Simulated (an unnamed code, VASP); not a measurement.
**Cross-check of BaC2 between VASP and the unnamed code**

One calculation is typed for both programs; each brings its own data sets and cutoff. How far apart do they land? The cell is taken from a series of VASP runs on this material, whose earlier steps may have relaxed, scaled or displaced it; both programs get it as it stands. Other levels of theory on this material are compared in a session of their own.

Calculated with the unnamed code; plane waves, with VASP 6.6.1 beside it; band structure at LDA, spin-orbit coupling.

## Step 1: Starting point

The structure is tetragonal, space group I4/mmm (No. 139). The conventional cell has a = 4.407 Å, b = 4.407 Å, c = 7.269 Å, α = 90.00°, β = 90.00°, γ = 90.00°. Nearest to Ba lie 10 C at 3.01 to 3.18 Å. Nearest to C lie 1 C at 1.26 Å and 5 Ba at 3.01 to 3.18 Å. Farther neighbours are not listed.

## Step 2: unnamed code: band structure, LDA, spin-orbit coupling

The unnamed code runs on its fully relativistic PAW (standard-fr) files.

The same path points are solved in both programs, so levels can be compared one by one.

File input.yaml:

```yaml
crystal:
  lattice:
    - [-2.203521, 2.203521, 3.634493]
    - [2.203521, -2.203521, 3.634493]
    - [2.203521, 2.203521, -3.634493]
  atoms:
    - { symbol: Ba, position: [0.0, 0.0, 0.0] }
    - { symbol: C, position: [0.5865157192, 0.5865157192, 0.0] }
    - { symbol: C, position: [0.4134842808, 0.4134842808, 0.0] }
hamiltonian:
  xc: lda
  pseudopotentials: { kind: paw_fr }
magnetization:
  noncollinear: true
  spin_orbit: true
kpoints:
  mp_grid: { grid: [10, 10, 10] }
  band_path:
    path:
      - [0.0, 0.0, 0.0]
      - [0.0, 0.0, 0.2]
      - [0.0, 0.0, 0.4]
      - [0.0, 0.0, 0.5]
      - [-0.02451, 0.02451, 0.5]
      - [-0.09802, 0.09802, 0.5]
      - [-0.17154, 0.17154, 0.5]
      - [-0.22595, 0.22595, 0.45784]
      - [-0.28919, 0.28919, 0.3946]
      - [-0.34189, 0.34189, 0.34189]
      - [-0.20514, 0.20514, 0.20514]
      - [-0.06838, 0.06838, 0.06838]
      - [0.06667, 0.06667, -0.06667]
      - [0.26667, 0.26667, -0.26667]
      - [0.46667, 0.46667, -0.46667]
      - [0.45784, 0.54216, -0.45784]
      - [0.3946, 0.6054, -0.3946]
      - [0.34189, 0.65811, -0.34189]
      - [0.20514, 0.59486, -0.20514]
      - [0.06838, 0.53162, -0.06838]
      - [0.0, 0.5, 0.0]
      - [0.03333, 0.46667, 0.03333]
      - [0.13333, 0.36667, 0.13333]
      - [0.23333, 0.26667, 0.23333]
      - [0.31667, 0.31667, 0.13432]
      - [0.41667, 0.41667, -0.03919]
      - [0.5, 0.5, -0.18379]
      - [0.5, 0.5, -0.31027]
      - [0.5, 0.5, -0.43676]
      - [0.03333, 0.03333, 0.46667]
      - [0.13333, 0.13333, 0.36667]
      - [0.25, 0.25, 0.25]
    npoints: 1
scf:
  occupations: { method: gaussian, width: 0.02 }
  n_extra_bands: 14
output:
  forces: true
  stress: true
  eigenvalues: true
```

Command:

```
$ dft run input.yaml --threads 2 --pin off --max-ram 4608MiB --backend cpu --events-out ev --progress --plain --runs-dir out
```

Numbers of over 12 decimals in the logs are rounded to 6 here.

What it wrote:

```text
scf.n_extra_bands = 14 over 18 filled bands (N_el = 18.0): the run solves 32 bands
Engine: dft, aarch64-unknown-linux-gnu
Pseudopotentials: kind: paw_fr
Pseudopotential: Ba, paw_fr, valence charge 10, recommended cutoff 420 eV (normal), Ba.paw#standard-fr
Pseudopotential: C, paw_fr, valence charge 4, recommended cutoff 420 eV (normal), C.paw#standard-fr
Functional definition: SPW92
  exchange = slater_x
  correlation = pw_c
non-collinear run that drives no moment, with spin-orbit: no starting moment large enough to seed its density (crystal.atoms[].spin), no starting occupations that ask for one, no magnetisation constraint and no magnetic field, so the semilocal B_xc is pinned to zero
Crystal: 3 atoms, lattice volume = 70.589 Å³
Basis set: ecut = 420 eV, 1373 PW (Γ)
Bands: 32, of which v1, the nominal top of the filled ones, is band 18 counted from 1 (17 counted from 0)
Symmetry: 16 space group operations + 16 with time reversal
Magnetic group: BNS 139.532 (UNI 1192), of the structure as read, at distance tolerance 4.1e-5 Å
k-points: 102 of 1000
Projection manifold: j_resolved (fully-relativistic pseudo-atomic orbitals)
Non-local potential: Ba, projectors of the file, l = 0: 3, l = 1: 4, l = 2: 4, l = 3: 4
Non-local potential: C, projectors of the file, l = 0: 2, l = 1: 4, l = 2: 2
PAW form: soft (Blöchl's): semilocal exchange-correlation on the pseudo side does not see the compensation charge
PAW frozen core: Ba, regenerated for the run's functional, and the local potential with it (the file was generated under x = pbe(κ = 0.804, μ = 0.219515), c = pbe(β = 0.066725))
PAW frozen core: C, regenerated for the run's functional, and the local potential with it (the file was generated under x = pbe(κ = 0.804, μ = 0.219515), c = pbe(β = 0.066725))
PAW one-centre angular grid: Ba, 194 points (default); XC on 64 Gauss nodes
PAW one-centre angular grid: C, 110 points (default); XC on 64 Gauss nodes
Initial density: superposition of atomic densities (chi_scale 0.1, normalization cell, long waves kept (reshape's long-wave potential 0.00 eV rms))
Initial wavefunctions: pseudopotential atomic-orbital guess
Functional: x = slater, c = lda
SCF iter   1: F=—  HF=-6270.429158 eV  |F-HF|=—  |Δ(HF+E_count)|=         —  Δρ=6.73e-2  dr2=3.04e0  dr2_m=0.00e0 (ungated)  ethr=3.10e-3  |M|=0.00e0 ∫|m|=0.00e0 μB  |m|>n=0.0e0 m-floor=0.0e0 τ_xc=0.0e0  β_m=0.30  ⟨swp⟩=8.8  Hψ=10873  notcnv=0  defer=194
preconditioner: auto → none  [insulator: Δε(μ)=2.555 eV  Ē_g=13.141 eV  σ=0.020 eV  W_gap=1.00  n_scr=14 (ndim 8)  ℏωp=17.7 eV  f_vac=0.000  D(μ)=0.00/eV (n_scr^D=0)  ε∞_Penn≈2.8]
SCF iter   2: F=—  HF=-6269.633820 eV  |F-HF|=—  |Δ(HF+E_count)|=   7.95e-1  Δρ=3.71e-2  dr2=5.92e-1  dr2_m=0.00e0 (ungated)  ethr=3.10e-3  |M|=0.00e0 ∫|m|=0.00e0 μB  |m|>n=0.0e0 m-floor=0.0e0 τ_xc=0.0e0  β_m=0.40  ⟨swp⟩=2.8  Hψ=3213  notcnv=0  defer=818
SCF iter   3: F=—  HF=-6269.466957 eV  |F-HF|=—  |Δ(HF+E_count)|=   1.67e-1  Δρ=1.43e-2  dr2=7.04e-2  dr2_m=0.00e0 (ungated)  ethr=3.10e-3  |M|=0.00e0 ∫|m|=0.00e0 μB  |m|>n=0.0e0 m-floor=0.0e0 τ_xc=0.0e0  β_m=0.50  ⟨swp⟩=2.9  Hψ=2337  notcnv=0  defer=818
SCF iter   4: F=—  HF=-6269.456711 eV  |F-HF|=—  |Δ(HF+E_count)|=   1.02e-2  Δρ=2.03e-3  dr2=1.43e-3  dr2_m=0.00e0 (ungated)  ethr=3.91e-4  |M|=0.00e0 ∫|m|=0.00e0 μB  |m|>n=0.0e0 m-floor=0.0e0 τ_xc=0.0e0  β_m=0.62  ⟨swp⟩=2.2  Hψ=2269  notcnv=0  defer=818
SCF iter   5: F=—  HF=-6269.457042 eV  |F-HF|=—  |Δ(HF+E_count)|=   3.30e-4  Δρ=1.92e-4  dr2=1.40e-5  dr2_m=0.00e0 (ungated)  ethr=7.94e-6  |M|=0.00e0 ∫|m|=0.00e0 μB  |m|>n=0.0e0 m-floor=0.0e0 τ_xc=0.0e0  β_m=0.72  ⟨swp⟩=2.2  Hψ=3001  notcnv=0  defer=812
SCF iter   6: F=—  HF=-6269.457098 eV  |F-HF|=—  |Δ(HF+E_count)|=   5.59e-5  Δρ=2.71e-5  dr2=2.62e-7  dr2_m=0.00e0 (ungated)  ethr=7.75e-8  |M|=0.00e0 ∫|m|=0.00e0 μB  |m|>n=0.0e0 m-floor=0.0e0 τ_xc=0.0e0  β_m=0.83  ⟨swp⟩=2.0  Hψ=1780  notcnv=0  defer=812
SCF iter   7: F=-6269.457098 eV  HF=-6269.457098 eV  |F-HF|=3.36e-9  |Δ(HF+E_count)|=   1.00e-7  Δρ=2.86e-6  dr2=4.90e-9  dr2_m=0.00e0 (ungated)  ethr=5.56e-10  |M|=0.00e0 ∫|m|=0.00e0 μB  |m|>n=0.0e0 m-floor=0.0e0 τ_xc=0.0e0  ⟨swp⟩=14.0  Hψ=11736  notcnv=0
SCF 1 converged in 7 iterations: F = -6269.457098 eV  dr2 = 4.90e-9
  greatest PAW one-centre occupation: 0.956 electrons in one spin orbital (limit 2), on the Ba atom at site 0 (counted from 0), in its partial waves of l = 0
NSCF: frozen V_eff on 32 k-points
SCF converged after 7 iterations
Magnetization: |M| = 0.0000 μB,  M = (+0.0000, +0.0000, +0.0000) μB
Absolute magnetization: 0.0000 μB (∫|m|)
  site 0: m = (+0.0000, +0.0000, +0.0000) μB, |m| = 0.0000 μB  (R = 1.24 Å)
  site 1: m = (+0.0000, +0.0000, +0.0000) μB, |m| = 0.0000 μB  (R = 0.52 Å)
  site 2: m = (+0.0000, +0.0000, +0.0000) μB, |m| = 0.0000 μB  (R = 0.52 Å)
Free energy (F): -6269.457098 eV
Harris-Foulkes:  -6269.457098 eV  (|F-HF|=3.36e-9)
Internal energy: -6269.457098 eV  (E = F + TS)
E sigma→0 (E₀):  -6269.457098 eV
Fermi energy:    5.068168 eV
--- Per-component energies (eV) ---
  E_band       = -77.280159
  E_kinetic    = 339.179047
  E_local      = -591.592383  (includes V_loc(G=0)·N_el)
  E_nonlocal   = 117.817146
  E_hartree    = 180.139161
  E_xc         = -259.318514
  E_vxc        = -250.446048  (∫ρ·V_xc dr)
  E_paw        = -5244.444678  (= ΣΔE_a)
  E_vpaw       = -52.515575  (= ΣTr[D̂ρ^β])
  E_aug_tail   = 0.000015  (compensation charges beyond the density's cutoff)
  E_ewald      = -811.646278
  E_core_change = 0.409386  (= ΣΔE_core)
  E_smearing   = -0.000000  (= −TS)
  E_closure    = 0.000000  (closes the sum)
  Σ components = -6269.457098   (vs F -6269.457098, Δ=0.00e0)
--- Forces (eV/Å), atoms counted from 1 ---
  atom   1  Ba    -0.00000000     0.00000000    -0.00000000
  atom   2  C      0.00000000     0.00000000    -0.05851192
  atom   3  C      0.00000000     0.00000000     0.05851192
  max |Σ_I F_I| component: 2.78e-17 eV/Å
--- Stress (GPa, compression-positive) ---
       -3.581536       0.000000       0.000000
        0.000000      -3.581536      -0.000000
        0.000000      -0.000000      -4.068174
  P = ⅓ Tr σ = -3.7437 GPa (-37.437 kbar)
--- Band table (eV; the first three rows and the last of 102) ---
  k-point 0: bands = [... 14 lower, 3.4131, 3.4131, 3.4638, 3.4638, 7.5300, 7.5300, 7.5561, 7.5561, ... 10 higher]
  k-point 1: bands = [... 14 lower, 3.2778, 3.2778, 3.4145, 3.4145, 7.2895, 7.2895, 7.8726, 7.8726, ... 10 higher]
  k-point 2: bands = [... 14 lower, 3.2285, 3.2285, 3.3724, 3.3724, 6.7659, 6.7659, 8.7713, 8.7713, ... 10 higher]
  k-point 101: bands = [... 14 lower, 3.3511, 3.3511, 4.1022, 4.1022, 6.9797, 6.9797, 10.1500, 10.1500, ... 10 higher]
```

Wall time 56 s (2 threads of Arm Neoverse N1, shared host); peak memory 0.67 GiB; 1.8 min of CPU time.

## Step 3: VASP: band structure, LDA, spin-orbit coupling

The same cell, functional (in two slightly different forms), mesh and smearing now go to VASP, with its own data sets and cutoff.

Lines of VASP's logs that name or quote its potential files are left out.

File INCAR:

```
SYSTEM = BaC2
PREC = Accurate
ENCUT = 520
EDIFF = 1E-06
NELM = 100
ISMEAR = 0
SIGMA = 0.02
LREAL = .FALSE.
ALGO = Normal
GGA = CA
LNONCOLLINEAR = .TRUE.
MAGMOM = 0 0 0 0 0 0 0 0 0
NBANDS = 30
GGA_COMPAT = .FALSE.
LASPH = .TRUE.
LSORBIT = .TRUE.
LORBIT = 11
LWAVE = .FALSE.
LCHARG = .FALSE.
KPAR = 4
ISIF = 2
```

File POSCAR:

```
BaC2
1.0
   -2.2035210000      2.2035210000      3.6344930000
    2.2035210000     -2.2035210000      3.6344930000
    2.2035210000      2.2035210000     -3.6344930000
Ba C
1 2
Direct
    0.0000000000      0.0000000000      0.0000000000
    0.5865157192      0.5865157192      0.0000000000
    0.4134842808      0.4134842808      0.0000000000
```

File KPOINTS:

```
Automatic mesh
0
Gamma
10 10 10
0 0 0
```

File KPOINTS_OPT:

```
Line mode
16
Line-mode
Reciprocal
  0.00000000   0.00000000   0.00000000 GAMMA
  0.00000000   0.00000000   0.50000000 X

  0.00000000   0.00000000   0.50000000 X
 -0.18378782   0.18378782   0.50000000 Y

 -0.18378782   0.18378782   0.50000000 Y
 -0.34189391   0.34189391   0.34189391 S

 -0.34189391   0.34189391   0.34189391 S
  0.00000000   0.00000000   0.00000000 GAMMA

  0.00000000   0.00000000   0.00000000 GAMMA
  0.50000000   0.50000000  -0.50000000 Z

  0.50000000   0.50000000  -0.50000000 Z
  0.34189391   0.65810609  -0.34189391 S1

  0.34189391   0.65810609  -0.34189391 S1
  0.00000000   0.50000000   0.00000000 N

  0.00000000   0.50000000   0.00000000 N
  0.25000000   0.25000000   0.25000000 P

  0.25000000   0.25000000   0.25000000 P
  0.50000000   0.50000000  -0.18378782 Y1

  0.50000000   0.50000000  -0.18378782 Y1
  0.50000000   0.50000000  -0.50000000 Z

  0.00000000   0.00000000   0.50000000 X
  0.25000000   0.25000000   0.25000000 P
```

Potentials, in the order of the species: Ba_sv and C (LDA family, release 64).

Command:

```
$ mpirun -np 4 vasp_ncl
```

What it wrote:

```text
[banner, memory and clock lines left out]
running    4 mpi-ranks, on    1 nodes
 distrk:  each k-point on    1 cores,    4 groups
 distr:  one band on    1 cores,    1 groups

 POSCAR found type information on POSCAR BaC
 POSCAR found :  2 types and       3 ions
 LDA part: xc-table for (Slater(with rela. corr.)+CA(PZ))
 , standard interpolation
 POSCAR, INCAR and KPOINTS ok, starting setup
 FFT: planning ... GRIDC
 FFT: planning ... GRID_SOFT
 FFT: planning ... GRID
 WAVECAR not read
 entering main loop
       N       E                     dE             d eps       ncg     rms          rms(c)
DAV:   1     0.924212309188E+02    0.92421E+02   -0.80207E+03  6120   0.105E+03
DAV:   2    -0.175351678422E+02   -0.10996E+03   -0.10386E+03  8594   0.209E+02
DAV:   3    -0.252620218261E+02   -0.77269E+01   -0.76841E+01  7782   0.558E+01
DAV:   4    -0.254713829053E+02   -0.20936E+00   -0.20913E+00  9824   0.868E+00
DAV:   5    -0.254736199600E+02   -0.22371E-02   -0.22366E-02  7756   0.877E-01    0.890E+00
DAV:   6    -0.221410869249E+02    0.33325E+01   -0.66267E+00  7438   0.137E+01    0.445E+00
DAV:   7    -0.219547567803E+02    0.18633E+00   -0.18599E+00  8286   0.777E+00    0.188E+00
DAV:   8    -0.219592148855E+02   -0.44581E-02   -0.34732E-01  7658   0.339E+00    0.665E-01
DAV:   9    -0.219440576114E+02    0.15157E-01   -0.56055E-02  7994   0.160E+00    0.122E-01
DAV:  10    -0.219449368256E+02   -0.87921E-03   -0.74045E-03  8372   0.448E-01    0.134E-01
DAV:  11    -0.219448678843E+02    0.68941E-04   -0.36056E-04  7750   0.135E-01    0.556E-02
DAV:  12    -0.219448926868E+02   -0.24802E-04   -0.10524E-04  7330   0.687E-02    0.171E-02
DAV:  13    -0.219448917382E+02    0.94860E-06   -0.76857E-06  8258   0.201E-02
   1 F= -.21944892E+02 E0= -.21944892E+02  d E =-.303885E-24  mag=     0.0000    -0.0000     0.0000
 Start KPOINTS_OPT (optional k-point list driver)
k-point batch [1-102\176]
       N       E                     dE             ncg
DAV:   1    -0.444382291330E+04   -0.44307E+05     6120
DAV:   2    -0.148507859906E+05   -0.10407E+05     8400
DAV:   3    -0.155867933396E+05   -0.73601E+03     7902
DAV:   4    -0.156093705480E+05   -0.22577E+02     9844
DAV:   5    -0.156096348040E+05   -0.26426E+00     7970
DAV:   6    -0.156096417002E+05   -0.68963E-02     9910
DAV:   7    -0.156096417565E+05   -0.56300E-04     7768
DAV:   8    -0.156096417571E+05   -0.52885E-06     6598
k-point batch [103-176\176]
       N       E                     dE             ncg
DAV:   1     0.998669532738E+04   -0.43101E+05     4440
DAV:   2     0.257467572903E+04   -0.74120E+04     6350
DAV:   3     0.208634871084E+04   -0.48833E+03     5616
DAV:   4     0.207223510646E+04   -0.14114E+02     7352
DAV:   5     0.207210035954E+04   -0.13475E+00     5896
DAV:   6     0.207209516382E+04   -0.51957E-02     7500
DAV:   7     0.207209513418E+04   -0.29643E-04     5542
DAV:   8     0.207209513376E+04   -0.42020E-06     5158
```

[end of part 1 of 2]

[Lines on the potential files, build, host, timing and source positions are cut from VASP's logs without a mark.]

[Logs are printed without paths, hosts, clocks, repeated set-up lines and the standing remarks that a program may print on its own settings, such as how far it seeks lower states.]

[Hosts, paths, dates, database ids (printed as entryN), source tags and the programs' standing remarks are cut or masked in the printed files.]
